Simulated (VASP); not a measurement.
# SnPt3 (Pm-3m) in VASP: further runs

Runs on SnPt3. Level: PBEsol+D4. Tasks: single point.

All numbers are computed with VASP 6.6.1; they aren't measurements. Logs are shortened: lines on timing, memory, paths and dates and some standing lists are left out, and cuts for length are marked.

### 1 The cell of the first run

It takes space group Pm-3m (No. 221, cubic). Conventional cell: a = 4.000 Å, b = 4.000 Å, c = 4.000 Å, α = 90.00°, β = 90.00°, γ = 90.00°. Sn (site symmetry m-3m) has 12 Pt at 2.83 Å within 3.7 Å. Within 3.7 Å of Pt (site symmetry 4/mmm) lie 4 Sn at 2.83 Å and 8 Pt at 2.83 Å.

### 2 Single point, PBEsol+D4

Contents of INCAR:

```
SYSTEM = SnPt3
ALGO = Normal ; EDIFF = 1E-6
ENCUT = 500 ; GGA = PS
GGA_COMPAT = .False. ; ISIF = 2
ISMEAR = -1 ; IVDW = 13
LASPH = .True. ; LCHARG = .False.
LREAL = .False. ; LWAVE = .False.
NBANDS = 30 ; NELM = 120
PREC = Accurate ; SIGMA = 0.3
```

Contents of KPOINTS:

```
k-points
0
Gamma
  5 5 5
  0 0 0
```

Contents of POSCAR:

```
SnPt3
1.0
    4.0000000000      0.0000000000      0.0000000000
    0.0000000000      4.0000000000      0.0000000000
    0.0000000000      0.0000000000      4.0000000000
Sn Pt
1 3
Direct
    0.0000000000      0.0000000000      0.0000000000
    0.0000000000      0.5000000000      0.5000000000
    0.5000000000      0.0000000000      0.5000000000
    0.5000000000      0.5000000000      0.0000000000
```

Potentials or basis: VASP PAW PBE potentials, release 64 (Sn_d, Pt).

The run is started by

```
$ cat potpaw_PBE.64/Sn_d/POTCAR potpaw_PBE.64/Pt/POTCAR > POTCAR
$ mpirun -np 1 vasp_std > vasp.out
```

OUTCAR:

```text
SYSTEM = SnPt3
   EDIFF = 1E-6
   ENCUT = 500
   GGA = PS
   ISIF = 2
   ISMEAR = -1
   IVDW = 13
   LASPH = .True.
   LREAL = .False.
   NELM = 120
   PREC = Accurate

 ion  position               nearest neighbor table
   1  0.000  0.000  0.000-   2 2.83   3 2.83   4 2.83   2 2.83   3 2.83   2 2.83   4 2.83   2 2.83
                             3 2.83   4 2.83   3 2.83   4 2.83
   2  0.000  0.500  0.500-   1 2.83   3 2.83   4 2.83   1 2.83   4 2.83   1 2.83   3 2.83   1 2.83
                             3 2.83   4 2.83   4 2.83   3 2.83
   3  0.500  0.000  0.500-   1 2.83   2 2.83   4 2.83   1 2.83   4 2.83   2 2.83   4 2.83   4 2.83
                             1 2.83   2 2.83   1 2.83   2 2.83
   4  0.500  0.500  0.000-   1 2.83   2 2.83   3 2.83   2 2.83   3 2.83   1 2.83   3 2.83   3 2.83
                             1 2.83   2 2.83   2 2.83   1 2.83

  LATTYP: Found a simple cubic cell.
 ALAT       =     4.0000000000

  Lattice vectors:

 A1 = (   4.0000000000,   0.0000000000,   0.0000000000)
 A2 = (   0.0000000000,   4.0000000000,   0.0000000000)
 A3 = (   0.0000000000,   0.0000000000,   4.0000000000)

Analysis of symmetry for initial positions (statically):
=====================================================================
 Subroutine PRICEL returns:
 Original cell was already a primitive cell.

 Routine SETGRP: Setting up the symmetry group for a
 simple cubic supercell.

 Subroutine GETGRP returns: Found 48 space group operations
 (whereof 48 operations were pure point group operations)
 out of a pool of 48 trial point group operations.

The static configuration has the point symmetry O_h .

Analysis of symmetry for dynamics (positions and initial velocities):
=====================================================================
 Subroutine PRICEL returns:
 Original cell was already a primitive cell.

 Routine SETGRP: Setting up the symmetry group for a
 simple cubic supercell.

 Subroutine GETGRP returns: Found 48 space group operations
 (whereof 48 operations were pure point group operations)
 out of a pool of 48 trial point group operations.

The dynamic configuration has the point symmetry O_h .

 Subroutine INISYM returns: Found 48 space group operations
 (whereof 48 operations are pure point group operations),
 and found     1 'primitive' translations

----------------------------------------------------------------------------------------

                                     Primitive cell
[... 79 lines left out ...]
   NELM   =    120;   NELMIN=  2; NELMDL= -5     # of ELM steps
   EDIFF  = 0.1E-05   stopping-criterion for ELM
   LREAL  =      F    real-space projection
   EDIFFG = 0.1E-04   stopping-criterion for IOM
   NSW    =      0    number of steps for IOM
   IBRION =     -1    ionic relax: 0-MD 1-quasi-New 2-CG
   NFREE  =      0    steps in history (QN), initial steepest desc. (CG)
   ISIF   =      2    stress and relaxation
   ISYM   =      2    0-nonsym 1-usesym 2-fastsym
   POTIM  = 0.5000    time-step for ionic-motion
   TEBEG  =    0.0;   TEEND  =   0.0 temperature during run
   PSTRESS=    0.0 pullay stress
   NELECT =      44.0000    total number of electrons
   NUPDOWN=      -1.0000    fix difference up-down
   EMIN   =  10.00;   EMAX   =-10.00  energy-range for DOS
   EFERMI =   0.00;   METHOD = LEGACY
   ISMEAR =    -1;   SIGMA  =   0.30  broadening in eV -4-tet -1-fermi 0-gaus
   EFERMI_NEDOS =   21; number of points for ismear=-14 and -15
   IALGO  =     38    algorithm
   IMIX   =      4    mixing-type and parameters
     AMIX     =   0.40;   BMIX     =  1.00
     AMIX_MAG =   1.60;   BMIX_MAG =  1.00
  volume/ion in A,a.u.               =      16.00       107.97
  Fermi-wavevector in a.u.,A,eV,Ry     =   1.444882  2.730431 28.404667  2.087684
  Thomas-Fermi vector in A             =   2.563127
   LORBIT       =      0    0 simple, 1 ext, 2 COOP (PROOUT), +10 PAW based schemes
   GGA     = PS    functional components
   LHFCALC =     F    Hartree Fock is set to
   AEXX    =    0.0000 exact exchange contribution
   IVDW    =    13    specifies the selected vdW correction
   LEPSILON=     F    determine dielectric tensor
   LRPA    =     F    only Hartree local field effects (RPA)
 non-spin polarized calculation
  energy-cutoff  :      500.00
  volume of cell :       64.00
 maximum number of plane-waves:      1647
 NGX is ok and might be reduce to    30
   NGX = 15   NGY = 15   NGZ = 15

 number of electron      44.0000025 magnetization

 Free energy of the ion-electron system (eV)
  ---------------------------------------------------
  ext. energy  EPLUGINS =         0.00000000
  ---------------------------------------------------
  free energy    TOTEN  =       -26.95801993 eV

  energy without entropy =      -26.46219606  energy(sigma->0) =      -26.71010800

 E-fermi :  11.8889     XC(G=0): -13.2537

 val. band max:       11.6804260301   @ k =   0.4000   0.4000   0.4000
 cond. band min:      11.9179838792   @ k =   0.0000   0.0000   0.0000
 fundamental gap:      0.2375578491
 Fermi energy:        11.8888527621

 k-point     1 :       0.0000    0.0000    0.0000
  band No.  band energies     occupation
      1     -10.0154      2.00000
      2     -10.0154      2.00000
      3      -9.9996      2.00000
      4      -9.9996      2.00000
      5      -9.9996      2.00000
      6      -0.2555      2.00000
[... 319 lines left out ...]
     29      23.8252      0.00000
     30      23.8255      0.00000

------------------------ aborting loop because EDIFF is reached ----------------------------------------

  DFT-D4 for vdW energy calculation

  Edisp (eV):   -1.67236

  FORCE on cell =-STRESS in cart. coord.  units (eV):
  Direction    XX          YY          ZZ          XY          YZ          ZX
  --------------------------------------------------------------------------------------
  -------------------------------------------------------------------------------------
  Total      -0.83030    -0.83030    -0.83030     0.00000     0.00000     0.00000
  in kB     -20.78574   -20.78574   -20.78574     0.00000     0.00000     0.00000
  external pressure =      -20.79 kB  Pullay stress =        0.00 kB

 VOLUME and BASIS-vectors are now :
 -----------------------------------------------------------------------------
  energy-cutoff  :      500.00
  volume of cell :       64.00
      direct lattice vectors                 reciprocal lattice vectors
     4.000000000  0.000000000  0.000000000     0.250000000  0.000000000  0.000000000
     0.000000000  4.000000000  0.000000000     0.000000000  0.250000000  0.000000000
     0.000000000  0.000000000  4.000000000     0.000000000  0.000000000  0.250000000

 POSITION                                       TOTAL-FORCE (eV/Angst)
 -----------------------------------------------------------------------------------
      0.00000      0.00000      0.00000         0.000000      0.000000      0.000000
      0.00000      2.00000      2.00000         0.000000      0.000000      0.000000
      2.00000      0.00000      2.00000         0.000000      0.000000      0.000000
      2.00000      2.00000      0.00000         0.000000      0.000000      0.000000
 -----------------------------------------------------------------------------------
    total drift:                                0.000000      0.000000     -0.000000

  FREE ENERGIE OF THE ION-ELECTRON SYSTEM (eV)
  ---------------------------------------------------
  free  energy   TOTEN  =       -28.6303783615 eV

  energy  without entropy=      -28.1345544866  energy(sigma->0) =      -28.38246642
```

OSZICAR:

```text
N       E                     dE             d eps       ncg     rms          rms(c)
DAV:   1     0.403475735155E+03    0.40348E+03   -0.20406E+04   650   0.192E+03
DAV:   2     0.155376952307E+02   -0.38794E+03   -0.36491E+03   636   0.521E+02
DAV:   3    -0.268095387129E+02   -0.42347E+02   -0.40909E+02   660   0.130E+02
DAV:   4    -0.281083111162E+02   -0.12988E+01   -0.12938E+01   696   0.235E+01
DAV:   5    -0.281438690521E+02   -0.35558E-01   -0.35553E-01   742   0.413E+00    0.196E+01
DAV:   6    -0.271017006168E+02    0.10422E+01   -0.25881E+00   666   0.106E+01    0.963E+00
DAV:   7    -0.269761885861E+02    0.12551E+00   -0.15644E-01   808   0.441E+00    0.409E+00
DAV:   8    -0.269596969820E+02    0.16492E-01   -0.30913E-02   798   0.139E+00    0.358E-01
DAV:   9    -0.269580076818E+02    0.16893E-02   -0.69778E-03   792   0.965E-01    0.560E-02
DAV:  10    -0.269580194204E+02   -0.11739E-04   -0.18398E-04   740   0.120E-01    0.169E-02
DAV:  11    -0.269580194847E+02   -0.64282E-07   -0.11097E-05   780   0.285E-02    0.668E-03
DAV:  12    -0.269580199328E+02   -0.44804E-06   -0.10615E-06   384   0.888E-03
   1 F= -.28630378E+02 E0= -.28382466E+02  d E =-.495824E+00
```

Run time: 33 s. Hardware: 1 thread of Intel Xeon 8259CL, shared host; peak memory 0.17 GiB.

Results:

```
Free energy                : -28.6304 eV
Pressure                   : -2.1 GPa
Band gap on the k mesh     : zero (bands 22 and 23 overlap by 0.24 eV)
Dispersion energy per atom : -0.418 eV
```

Caveat: so wide a smearing shifts energies and pressures; the PAW data sets were made with another functional, which shifts forces and pressure a little; spin-orbit coupling is left out, which moves the levels of the heavy elements.

### 3 Single point, PBEsol+D4

Contents of INCAR:

```
SYSTEM = SnPt3
ALGO     = Normal         ! electronic algorithm
EDIFF    = 1E-6           ! SCF threshold, eV
ENCUT    = 500            ! plane-wave cutoff, eV
GGA      = PS             ! functional
GGA_COMPAT= .FALSE.      
ISIF     = 2              ! what is computed and relaxed
ISMEAR   = -1             ! smearing method
IVDW     = 13             ! dispersion correction
LASPH    = .TRUE.         ! aspherical terms in the spheres
LCHARG   = .TRUE.         ! write CHGCAR
LELF     = .TRUE.         ! ELF
LREAL    = .FALSE.        ! projectors in reciprocal space
LVHAR    = .TRUE.       
LWAVE    = .FALSE.        ! write WAVECAR
NBANDS   = 30             ! bands
NELM     = 120            ! most SCF steps
PREC     = Accurate       ! precision mode
SIGMA    = 0.3            ! smearing width, eV
```

Contents of KPOINTS:

```
k-points
0
G
  6 6 6
  0 0 0
```

POSCAR is that of step 2.

Potentials or basis: VASP PAW PBE potentials, release 64 (Sn_d, Pt).

The run is started by

```
$ cat potpaw_PBE.64/Sn_d/POTCAR potpaw_PBE.64/Pt/POTCAR > POTCAR
$ mpirun -np 1 vasp_std > vasp.out
```

Wall time 65 s (1 thread of Intel Xeon 8259CL, shared host); peak memory 0.19 GiB.

The run converged. Its results:

```
Free energy                : -28.6135 eV
Pressure                   : -1.9 GPa
Band gap on the k mesh     : zero (bands 22 and 23 overlap by 0.46 eV)
Dispersion energy per atom : -0.418 eV
```

Levels at points of the mesh, in eV from the Fermi level:
```csv
k point,band 19,band 20,band 21,band 22,band 23,band 24,band 25,band 26
"(0.00, 0.00, 0.00)",-1.36,-1.36,-0.52,0.02,0.02,0.02,2.87,6.14
"(0.50, 0.00, 0.00)",-2.61,-2.48,-1.25,0.02,1.74,3.84,3.84,5.22
"(0.50, 0.50, 0.00)",-2.74,-2.21,-2.04,-1.67,0.80,0.80,5.02,6.65
"(0.50, 0.50, 0.50)",-2.21,-2.21,-0.92,-0.44,-0.44,-0.44,0.84,3.51
```

Caveat: so wide a smearing shifts energies and pressures; the PAW data sets were made with another functional, which shifts forces and pressure a little; spin-orbit coupling is left out, which moves the levels of the heavy elements.

### 4 Single point, PBEsol+D4

Contents of INCAR:

```
SYSTEM = SnPt3
PREC     = Accurate       ! precision mode
ENCUT    = 500            ! plane-wave cutoff, eV
EDIFF    = 1E-6           ! SCF threshold, eV
ISMEAR   = -1             ! smearing method
SIGMA    = 0.3            ! smearing width, eV
LREAL    = .False.        ! projectors in reciprocal space
LASPH    = .True.         ! aspherical terms in the spheres
NELM     = 120            ! most SCF steps
ALGO     = Normal         ! electronic algorithm
ISIF     = 2              ! what is computed and relaxed
LWAVE    = .False.        ! write WAVECAR
LCHARG   = .False.        ! write CHGCAR
GGA      = PS             ! functional
IVDW     = 13             ! dispersion correction
NBANDS   = 30             ! bands
GGA_COMPAT= .False.
```

Contents of KPOINTS:

```
Automatic mesh
0
Gamma
  7 7 7
  0 0 0
```

POSCAR is that of step 3.

Potentials or basis: VASP PAW PBE potentials, release 64 (Sn_d, Pt).

The run is started by

```
$ cat potpaw_PBE.64/Sn_d/POTCAR potpaw_PBE.64/Pt/POTCAR > POTCAR
$ mpirun -np 1 vasp_std > vasp.out
```

OUTCAR:

```text
SYSTEM = SnPt3
   PREC = Accurate
   ENCUT = 500
   EDIFF = 1E-6
   ISMEAR = -1
   LREAL = .False.
   LASPH = .True.
   NELM = 120
   ISIF = 2
   GGA = PS
   IVDW = 13

 ion  position               nearest neighbor table
   1  0.000  0.000  0.000-   2 2.83   3 2.83   4 2.83   2 2.83   3 2.83   2 2.83   4 2.83   2 2.83
                             3 2.83   4 2.83   3 2.83   4 2.83
   2  0.000  0.500  0.500-   1 2.83   3 2.83   4 2.83   1 2.83   4 2.83   1 2.83   3 2.83   1 2.83
                             3 2.83   4 2.83   4 2.83   3 2.83
   3  0.500  0.000  0.500-   1 2.83   2 2.83   4 2.83   1 2.83   4 2.83   2 2.83   4 2.83   4 2.83
                             1 2.83   2 2.83   1 2.83   2 2.83
   4  0.500  0.500  0.000-   1 2.83   2 2.83   3 2.83   2 2.83   3 2.83   1 2.83   3 2.83   3 2.83
                             1 2.83   2 2.83   2 2.83   1 2.83

  LATTYP: Found a simple cubic cell.
 ALAT       =     4.0000000000

  Lattice vectors:

 A1 = (   4.0000000000,   0.0000000000,   0.0000000000)
 A2 = (   0.0000000000,   4.0000000000,   0.0000000000)
 A3 = (   0.0000000000,   0.0000000000,   4.0000000000)

Analysis of symmetry for initial positions (statically):
[... 175 lines left out ...]
 cond. band min:      11.9202881162   @ k =   0.0000   0.0000   0.0000
 fundamental gap:      0.2207038725
 Fermi energy:        11.9046083994

 k-point     1 :       0.0000    0.0000    0.0000
  band No.  band energies     occupation
      1     -10.0142      2.00000
      2     -10.0142      2.00000
      3      -9.9983      2.00000
      4      -9.9983      2.00000
      5      -9.9983      2.00000
      6      -0.2556      2.00000
[... 649 lines left out ...]
     29      24.0603      0.00000
     30      24.0671      0.00000

------------------------ aborting loop because EDIFF is reached ----------------------------------------

  DFT-D4 for vdW energy calculation

  Edisp (eV):   -1.67236

  FORCE on cell =-STRESS in cart. coord.  units (eV):
  Direction    XX          YY          ZZ          XY          YZ          ZX
  --------------------------------------------------------------------------------------
  -------------------------------------------------------------------------------------
  Total      -0.78054    -0.78054    -0.78054    -0.00000    -0.00000     0.00000
  in kB     -19.54013   -19.54013   -19.54013    -0.00000    -0.00000     0.00000
  external pressure =      -19.54 kB  Pullay stress =        0.00 kB

 VOLUME and BASIS-vectors are now :
 -----------------------------------------------------------------------------
  energy-cutoff  :      500.00
  volume of cell :       64.00
      direct lattice vectors                 reciprocal lattice vectors
     4.000000000  0.000000000  0.000000000     0.250000000  0.000000000  0.000000000
     0.000000000  4.000000000  0.000000000     0.000000000  0.250000000  0.000000000
     0.000000000  0.000000000  4.000000000     0.000000000  0.000000000  0.250000000

 POSITION                                       TOTAL-FORCE (eV/Angst)
 -----------------------------------------------------------------------------------
      0.00000      0.00000      0.00000         0.000000      0.000000      0.000000
      0.00000      2.00000      2.00000         0.000000      0.000000      0.000000
      2.00000      0.00000      2.00000         0.000000      0.000000      0.000000
      2.00000      2.00000      0.00000         0.000000      0.000000      0.000000
 -----------------------------------------------------------------------------------
    total drift:                                0.000000      0.000000     -0.000000

  FREE ENERGIE OF THE ION-ELECTRON SYSTEM (eV)
  ---------------------------------------------------
  free  energy   TOTEN  =       -28.6177751921 eV

  energy  without entropy=      -28.1096096904  energy(sigma->0) =      -28.36369244
```

stdout:

```text
POSCAR found type information on POSCAR SnPt
 POSCAR found :  2 types and       4 ions
 scaLAPACK will be used
 -----------------------------------------------------------------------------
|                                                                             |
|                                                                             |
|     You enforced a specific xc type in the INCAR file but a different       |
|     I HOPE YOU KNOW WHAT YOU ARE DOING!                                     |
|                                                                             |
 -----------------------------------------------------------------------------

 LDA part: xc-table for (Slater+PW92), standard interpolation
 POSCAR, INCAR and KPOINTS ok, starting setup
 FFT: planning ... GRIDC
 FFT: planning ... GRID_SOFT
 FFT: planning ... GRID
 WAVECAR not read
 entering main loop
```

Run time: 46 s. Hardware: 1 thread of Intel Xeon 8259CL, shared host; peak memory 0.19 GiB.

Results:

* Free energy: -28.6178 eV
* Pressure: -2.0 GPa
* Band gap on the k mesh: zero (bands 22 and 23 overlap by 0.37 eV)
* Dispersion energy per atom: -0.418 eV

Levels at points of the mesh, in eV from the Fermi level:
```
           k point  band 19  band 20  band 21  band 22  band 23  band 24  band 25  band 26
(0.00, 0.00, 0.00)    -1.36    -1.36    -0.52     0.02     0.02     0.02     2.87     6.13
```

Caveat: so wide a smearing shifts energies and pressures; the PAW data sets were made with another functional, which shifts forces and pressure a little; spin-orbit coupling is left out, which moves the levels of the heavy elements.

### 5 The runs side by side

```csv
k mesh,gap on the mesh (eV),pressure (GPa)
5 × 5 × 5,none,-2.1
6 × 6 × 6,none,-1.9
7 × 7 × 7,none,-2.0
```

Alike in all rows: task single point; level PBEsol+D4; potentials or basis VASP PAW PBE potentials, release 64 (Sn_d, Pt); no spin polarisation; cell as given; cutoff (eV) 500; smearing fermi-dirac 0.3 eV.

Caveats: so wide a smearing shifts energies and pressures; the PAW data sets were made with another functional, which shifts forces and pressure a little; spin-orbit coupling is left out, which moves the levels of the heavy elements.

Total energies depend on the potentials used, so only differences within one code and one set of settings carry meaning.

The gap in the log of VASP goes by the Fermi energy; the results here count the filled bands.